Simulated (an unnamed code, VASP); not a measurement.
# Cross-check of AlN between VASP and the unnamed code, part 2 of 3

Wanted: the spread between two codes on one cell, functional and k mesh. The cell is taken from a series of runs on this material, whose earlier steps may have relaxed, scaled, displaced or heated it; both programs get it as it stands.

VASP 6.6.1 and the unnamed code.

So far: The structure; the unnamed code: zone-centre phonons, LDA.

## Step 3: VASP: zone-centre phonons, LDA

Level of this step: LDA; plane waves and PAW (Al, N) (VASP).

The same cell, functional (in two slightly different forms) and mesh now go to VASP, with its own data sets.

Lines of VASP's logs that name or quote its potential files are left out.

Contents of INCAR:

```
SYSTEM = AlN
PREC = Accurate
ENCUT = 600
EDIFF = 1E-08
NELM = 120
ISMEAR = 0
SIGMA = 0.01
LREAL = .FALSE.
ALGO = Normal
GGA = PW92
NBANDS = 14
LORBIT = 11
LWAVE = .FALSE.
LCHARG = .FALSE.
ISIF = 2
IBRION = 8
LEPSILON = .TRUE.
LASPH = .TRUE.
GGA_COMPAT = .FALSE.
EFERMI = MIDGAP
KPAR = 2
```

Contents of POSCAR:

```
AlN
1.0
    3.2756591287      0.0000000000      0.0000000000
   -1.6378295644      2.8368040196      0.0000000000
    0.0000000000      0.0000000000      4.1018058458
Al N
2 2
Direct
    0.3333333334      0.6666666668      0.7500000000
    0.6666666668      0.3333333334      0.2500000000
    0.3333333334      0.6666666668      0.2500000000
    0.6666666668      0.3333333334      0.7500000000
```

Contents of KPOINTS:

```
Automatic mesh
0
Gamma
9 9 6
0 0 0
```

PAW data sets: Al and N (LDA family, release 64).

Run with:

```sh
$ mpirun -np 2 vasp_std
```

The program printed:

```text
[banner, memory and clock lines left out]
running    2 mpi-ranks, on    1 nodes
 distrk:  each k-point on    1 cores,    2 groups
 distr:  one band on    1 cores,    1 groups

 POSCAR found type information on POSCAR AlN
 POSCAR found :  2 types and       4 ions
|                                                                             |
|               ----> ADVICE to this user running VASP <----                  |
|                                                                             |
|     You enforced a specific xc type in the INCAR file but a different       |
|     [... a line on the potential file left out ...]
|     I HOPE YOU KNOW WHAT YOU ARE DOING!                                     |
|                                                                             |

 LDA part: xc-table for (Slater(with rela. corr.)+PW92), standard interpolation
 POSCAR, INCAR and KPOINTS ok, starting setup
 FFT: planning ... GRIDC
 FFT: planning ... GRID_SOFT
 FFT: planning ... GRID
 WAVECAR not read
 entering main loop
       N       E                     dE             d eps       ncg     rms          rms(c)
DAV:   1     0.488948461510E+02    0.48895E+02   -0.82221E+03  1344   0.116E+03
DAV:   2    -0.337093143383E+02   -0.82604E+02   -0.75118E+02  1876   0.209E+02
DAV:   3    -0.374499583750E+02   -0.37406E+01   -0.37205E+01  1830   0.450E+01
DAV:   4    -0.374732130896E+02   -0.23255E-01   -0.23252E-01  1440   0.427E+00
DAV:   5    -0.374734612628E+02   -0.24817E-03   -0.24813E-03  1830   0.425E-01    0.121E+01
DAV:   6    -0.326347272750E+02    0.48387E+01   -0.13364E+01  1656   0.266E+01    0.417E+00
DAV:   7    -0.325657753874E+02    0.68952E-01   -0.70484E-01  1584   0.542E+00    0.275E+00
DAV:   8    -0.325103629804E+02    0.55412E-01   -0.10928E-01  1524   0.285E+00    0.471E-01
DAV:   9    -0.325048836353E+02    0.54793E-02   -0.17517E-02  1728   0.965E-01    0.236E-01
DAV:  10    -0.325050739389E+02   -0.19030E-03   -0.94401E-04  1530   0.234E-01    0.157E-01
DAV:  11    -0.325050047330E+02    0.69206E-04   -0.10793E-04  1674   0.876E-02    0.296E-02
DAV:  12    -0.325050037963E+02    0.93673E-06   -0.22662E-06  1652   0.113E-02    0.909E-03
DAV:  13    -0.325050034078E+02    0.38846E-06   -0.17802E-06  1710   0.100E-02    0.106E-03
DAV:  14    -0.325050034111E+02   -0.32474E-08   -0.24043E-08  1536   0.134E-03
   1 F= -.32505003E+02 E0= -.32505003E+02  d E =0.000000E+00
 Linear response reoptimize wavefunctions to high precision
DAV:   1    -0.325050034085E+02    0.25548E-08   -0.88545E-09  1656   0.709E-04
DAV:   2    -0.325050034085E+02    0.22737E-11   -0.10995E-10   900   0.900E-05
 Linear response G [H, r] |phi>, progress :
  Direction:   1
       N       E                     dE             d eps       ncg     rms
RMM:   1    -0.646078522185E+02   -0.64608E+02    0.74899E+01  3222   0.707E+01
RMM:   2    -0.552950314117E+02    0.93128E+01   -0.37141E+00  2283   0.152E+01
RMM:   3    -0.553434435069E+02   -0.48412E-01   -0.20311E-02  2414   0.136E+00
RMM:   4    -0.553447956085E+02   -0.13521E-02    0.87381E-05  2544   0.181E-01
RMM:   5    -0.553448643862E+02   -0.68778E-04    0.55745E-05  2598   0.271E-02
RMM:   6    -0.553448709431E+02   -0.65568E-05    0.62194E-06  2661   0.486E-03
RMM:   7    -0.553448713066E+02   -0.36350E-06    0.25971E-06  2662   0.124E-03
RMM:   8    -0.553448702381E+02    0.10685E-05    0.12739E-05  2252   0.672E-04
RMM:   9    -0.553448702650E+02   -0.26882E-07    0.14609E-05  1872   0.592E-04
RMM:  10    -0.553448701963E+02    0.68626E-07    0.25784E-05  1781   0.588E-04
RMM:  11    -0.553448701876E+02    0.87607E-08    0.30113E-05  1768   0.599E-04
RMM:  12    -0.553448701919E+02   -0.43184E-08    0.27329E-05  1720   0.599E-04
 Linear response G [H, r] |phi>, progress :
  Direction:   2
       N       E                     dE             d eps       ncg     rms
RMM:   1    -0.690592474722E+02   -0.69059E+02    0.99446E+00  3111   0.699E+01
RMM:   2    -0.610727931179E+02    0.79865E+01   -0.33661E+00  2272   0.144E+01
RMM:   3    -0.611216690234E+02   -0.48876E-01   -0.18437E-02  2420   0.131E+00
RMM:   4    -0.611230754536E+02   -0.14064E-02    0.90198E-05  2542   0.179E-01
RMM:   5    -0.611231453925E+02   -0.69939E-04    0.54512E-05  2596   0.269E-02
RMM:   6    -0.611231520187E+02   -0.66261E-05    0.53548E-06  2667   0.484E-03
RMM:   7    -0.611231533239E+02   -0.13052E-05   -0.61701E-06  2653   0.121E-03
RMM:   8    -0.611231541618E+02   -0.83795E-06   -0.12574E-05  2236   0.647E-04
RMM:   9    -0.611231543640E+02   -0.20217E-06   -0.18359E-05  1903   0.565E-04
RMM:  10    -0.611231543939E+02   -0.29878E-07   -0.28003E-05  1831   0.566E-04
RMM:  11    -0.611231544172E+02   -0.23287E-07   -0.37471E-05  1797   0.568E-04
RMM:  12    -0.611231544220E+02   -0.47811E-08   -0.40477E-05  1753   0.570E-04
 Linear response G [H, r] |phi>, progress :
  Direction:   3
[...]
Direction:   3
       N       E                     dE             d eps       ncg     rms          rms(c)
RMM:   1    -0.412810822937E+00   -0.41281E+00   -0.15338E+00  2724   0.287E+00
RMM:   2    -0.421051483800E+00   -0.82407E-02   -0.38119E-03  2258   0.312E-01
RMM:   3    -0.421111316013E+00   -0.59832E-04   -0.50893E-05  2309   0.309E-02
RMM:   4    -0.421112719201E+00   -0.14032E-05   -0.13304E-06  2381   0.403E-03
[...]
RMM:   1    -0.412810822937E+00   -0.41281E+00   -0.15338E+00  2724   0.287E+00
RMM:   2    -0.421051472506E+00   -0.82406E-02   -0.38118E-03  2258   0.312E-01    0.960E-01
RMM:   3    -0.412774905397E+00    0.82766E-02   -0.49577E-03  2190   0.449E-01    0.568E-01
RMM:   4    -0.426562244659E+00   -0.13787E-01   -0.76710E-03  2234   0.562E-01    0.624E-02
RMM:   5    -0.428063210570E+00   -0.15010E-02   -0.12697E-04  2315   0.842E-02    0.968E-03
RMM:   6    -0.428253943248E+00   -0.19073E-03   -0.20753E-06  2433   0.105E-02    0.384E-03
RMM:   7    -0.428314957194E+00   -0.61014E-04   -0.27725E-07  2409   0.367E-03    0.376E-04
RMM:   8    -0.428325071298E+00   -0.10114E-04   -0.46104E-09  2533   0.475E-04    0.188E-04
RMM:   9    -0.428324033566E+00    0.10377E-05    0.78332E-09  2136   0.160E-04    0.149E-05
RMM:  10    -0.428323946307E+00    0.87259E-07   -0.25604E-09  1376   0.462E-05    0.584E-06
 change of polarisation eV/A/(eV/A) component  3 :    -0.030    -0.046     0.807
 dielectric tensor                  component  3 :    -0.145    -0.220     4.830
 Linear response DOF=           4
 Linear response progress:
  Degree of freedom:   1/  4
       N       E                     dE             d eps       ncg     rms          rms(c)
RMM:   1    -0.773644738315E-02   -0.77364E-02    0.66105E-03 10939   0.860E-01
RMM:   2    -0.696447059347E-02    0.77198E-03   -0.44801E-04  7673   0.158E-01    0.937E-02
RMM:   3    -0.683374127407E-02    0.13073E-03   -0.12699E-04  8122   0.679E-02    0.494E-02
RMM:   4    -0.685264316167E-02   -0.18902E-04   -0.97931E-05  7768   0.597E-02    0.867E-03
RMM:   5    -0.684827923554E-02    0.43639E-05   -0.15881E-06  8389   0.903E-03    0.103E-03
RMM:   6    -0.684816249088E-02    0.11674E-06   -0.22889E-08  8560   0.106E-03    0.419E-04
RMM:   7    -0.684676503979E-02    0.13975E-05   -0.59244E-09  8653   0.547E-04    0.410E-05
RMM:   8    -0.684685284032E-02   -0.87801E-07   -0.30867E-09  8807   0.836E-05    0.209E-05
RMM:   9    -0.684681664984E-02    0.36190E-07    0.19072E-09  8837   0.280E-05    0.395E-06
RMM:  10    -0.684681274017E-02    0.39097E-08   -0.76466E-10  8790   0.860E-06    0.541E-07
 first order change of Fermi-energy  -0.13617E-04
 force on displaced ion       1 direction 1 : -17.912  -0.000   0.000
 Born effective charge ion    1 direction 1 :   2.514   0.000   0.000
 Linear response progress:
  Degree of freedom:   2/  4
       N       E                     dE             d eps       ncg     rms          rms(c)
RMM:   1    -0.106997038374E-01   -0.10700E-01    0.43631E-02  3861   0.106E+00
RMM:   2    -0.101434010510E-01    0.55630E-03   -0.64934E-04  2946   0.179E-01    0.732E-02
RMM:   3    -0.100174028153E-01    0.12600E-03   -0.24097E-04  2994   0.753E-02    0.382E-02
RMM:   4    -0.100214628331E-01   -0.40600E-05   -0.10792E-04  3030   0.491E-02    0.105E-02
RMM:   5    -0.100042694119E-01    0.17193E-04   -0.34844E-06  3049   0.102E-02    0.135E-03
RMM:   6    -0.100046663012E-01   -0.39689E-06   -0.63612E-07  3157   0.224E-03    0.572E-04
RMM:   7    -0.100027462356E-01    0.19201E-05    0.55577E-08  3134   0.755E-04    0.133E-04
RMM:   8    -0.100026504714E-01    0.95764E-07   -0.42650E-09  3233   0.134E-04    0.164E-05
RMM:   9    -0.100026644846E-01   -0.14013E-07   -0.93553E-09  3238   0.215E-05    0.872E-06
RMM:  10    -0.100026753116E-01   -0.10827E-07    0.34829E-09  3274   0.114E-05    0.114E-06
RMM:  11    -0.100026744271E-01    0.88447E-09    0.74592E-09  2695   0.444E-06    0.508E-07
 first order change of Fermi-energy  -0.15202E-04
 force on displaced ion       1 direction 3 :   0.000  -0.000 -10.237
 Born effective charge ion    1 direction 3 :   0.000   0.000   3.097
 Linear response progress:
  Degree of freedom:   3/  4
       N       E                     dE             d eps       ncg     rms          rms(c)
RMM:   1    -0.236486630207E+00   -0.23649E+00    0.20453E-01  9127   0.322E+00
RMM:   2    -0.235885888933E+00    0.60074E-03   -0.36075E-03  7615   0.434E-01    0.195E-01
RMM:   3    -0.236483856909E+00   -0.59797E-03   -0.12250E-03  7221   0.222E-01    0.924E-02
RMM:   4    -0.238246267333E+00   -0.17624E-02   -0.10932E-03  7465   0.193E-01    0.198E-02
RMM:   5    -0.238196223741E+00    0.50044E-04   -0.26049E-05  8479   0.338E-02    0.267E-03
RMM:   6    -0.238237912460E+00   -0.41689E-04   -0.44592E-07  8579   0.479E-03    0.102E-03
RMM:   7    -0.238239615041E+00   -0.17026E-05   -0.14910E-07  8772   0.910E-04    0.129E-04
RMM:   8    -0.238239695125E+00   -0.80084E-07   -0.18294E-08  8867   0.128E-04    0.406E-05
RMM:   9    -0.238239602571E+00    0.92554E-07    0.21951E-08  8935   0.558E-05    0.592E-06
RMM:  10    -0.238239697856E+00   -0.95285E-07    0.50291E-09  8903   0.326E-05    0.220E-06
RMM:  11    -0.238239659498E+00    0.38358E-07    0.15819E-08  8349   0.251E-05    0.584E-07
RMM:  12    -0.238239657746E+00    0.17520E-08    0.13000E-08  6889   0.226E-05    0.227E-07
 first order change of Fermi-energy  -0.90481E-04
 force on displaced ion       3 direction 1 : -18.871  -0.003   0.000
 Born effective charge ion    3 direction 1 :  -2.515   0.000   0.000
 Linear response progress:
  Degree of freedom:   4/  4
       N       E                     dE             d eps       ncg     rms          rms(c)
RMM:   1    -0.247268487918E+00   -0.24727E+00    0.19792E-01  3345   0.322E+00
RMM:   2    -0.244954858211E+00    0.23136E-02   -0.41354E-03  2923   0.450E-01    0.185E-01
RMM:   3    -0.245446925423E+00   -0.49207E-03   -0.19969E-03  2868   0.233E-01    0.856E-02
RMM:   4    -0.246874645457E+00   -0.14277E-02   -0.11302E-03  3012   0.167E-01    0.217E-02
RMM:   5    -0.246987897693E+00   -0.11325E-03   -0.15718E-05  3028   0.355E-02    0.419E-03
RMM:   6    -0.247040871589E+00   -0.52974E-04   -0.14159E-05  3244   0.842E-03    0.174E-03
RMM:   7    -0.247040641359E+00    0.23023E-06   -0.38685E-06  3285   0.230E-03    0.358E-04
RMM:   8    -0.247041288640E+00   -0.64728E-06    0.18064E-07  3209   0.480E-04    0.110E-04
RMM:   9    -0.247041244954E+00    0.43687E-07   -0.21082E-07  3324   0.160E-04    0.119E-05
RMM:  10    -0.247041180817E+00    0.64136E-07   -0.49053E-09  3285   0.336E-05    0.196E-06
RMM:  11    -0.247041182817E+00   -0.19991E-08   -0.33107E-08  3134   0.149E-05    0.542E-07
 first order change of Fermi-energy  -0.10546E-03
 force on displaced ion       3 direction 3 :   0.000  -0.000 -13.745
 Born effective charge ion    3 direction 3 :  -0.000   0.000  -3.097
 Born effective charges drift removed
 Linear response finished
```

(Part 2 of 3 ends here.)

[Lines on the potential files, build, host, timing and source positions are cut from VASP's logs without a mark.]

[Logs are printed without paths, hosts, clocks, repeated set-up lines and the standing remarks that a program may print on its own settings, such as how far it seeks lower states.]

[Hosts, paths, dates, database ids (printed as entryN), source tags and the programs' standing remarks are cut or masked in the printed files.]

[VASP runs that did not converge can be left out without a line of their own.]
